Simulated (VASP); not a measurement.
The system is Li3Nd.

```
Nd Li
1.0
     0.00000    3.66696    3.66696
     3.66696    0.00000    3.66696
     3.66696    3.66696    0.00000
Nd Li
1 3
Direct
  0.00000 0.00000 0.00000
  0.50000 0.50000 0.50000
  0.75000 0.75000 0.75000
  0.25000 0.25000 0.25000
```

The cell comes from a database or a generator and needn't be the stable form of this composition.

| Item | Value |
| --- | --- |
| Program | VASP 6.6.1 |
| Task | single point |
| Functional | PBE |
| Potentials or basis | VASP PAW PBE potentials, release 64 (Nd, Li_sv) |
| Cutoff | 520 eV |
| k mesh | 6 × 6 × 6 |
| Occupations | fermi-dirac, width 0.05 eV |
| Spin | collinear spin, ferromagnetic start |
| Starting moments | [3.0, 0.0, 0.0, 0.0] μB |

On this cell: largest force zero by symmetry; net moment 4.60 μB per cell; site moments Nd +3.42; Li +0.01, +0.02 μB; band gap on the k mesh none (metal or under the smearing width).

The same run follows on a disturbed copy (atoms moved at random, drawn with an rms of 0.05 Å):

```xyz
4
Lattice="0.0000 3.6670 3.6670 3.6670 0.0000 3.6670 3.6670 3.6670 0.0000" Properties=species:S:1:pos:R:3 pbc="T T T"
Nd   -0.0460   -0.0179    0.0234
Li    3.6894    3.6297    3.6148
Li    5.5281    5.5520    5.4992
Li    1.7927    1.8536    1.8237
```

Task: What changes?

Result: The energy (extrapolated to zero smearing) moves by +3.6 meV/atom; largest force 0.215 eV/Å; net moment 4.57 μB per cell; site moments Nd +3.41; Li +0.01, +0.02 μB; band gap on the k mesh none (metal or under the smearing width).

Forces in eV/Å, atoms in the order of the input:
```
Nd   0.141  0.121 -0.108
Li  -0.067  0.069  0.080
Li  -0.072 -0.112  0.001
Li  -0.002 -0.078  0.027
```

Caveats: the magnetic or orbital state may not be the lowest; spin-orbit coupling is left out, which moves the levels of the heavy elements; without U or exact exchange the f levels are misplaced, which can close gaps and shift moments and volumes.

Cost: of two timed runs behind this (PBE single point; inputs of 4 atoms), the shorter needed 3.9 min of wall time and the longer 28 min, on one MPI rank of Intel Xeon Platinum 8375C (Ice Lake). Launch command: `mpirun -np 1 vasp_std > vasp.out`. The hosts were shared with other jobs, which can slow a run.
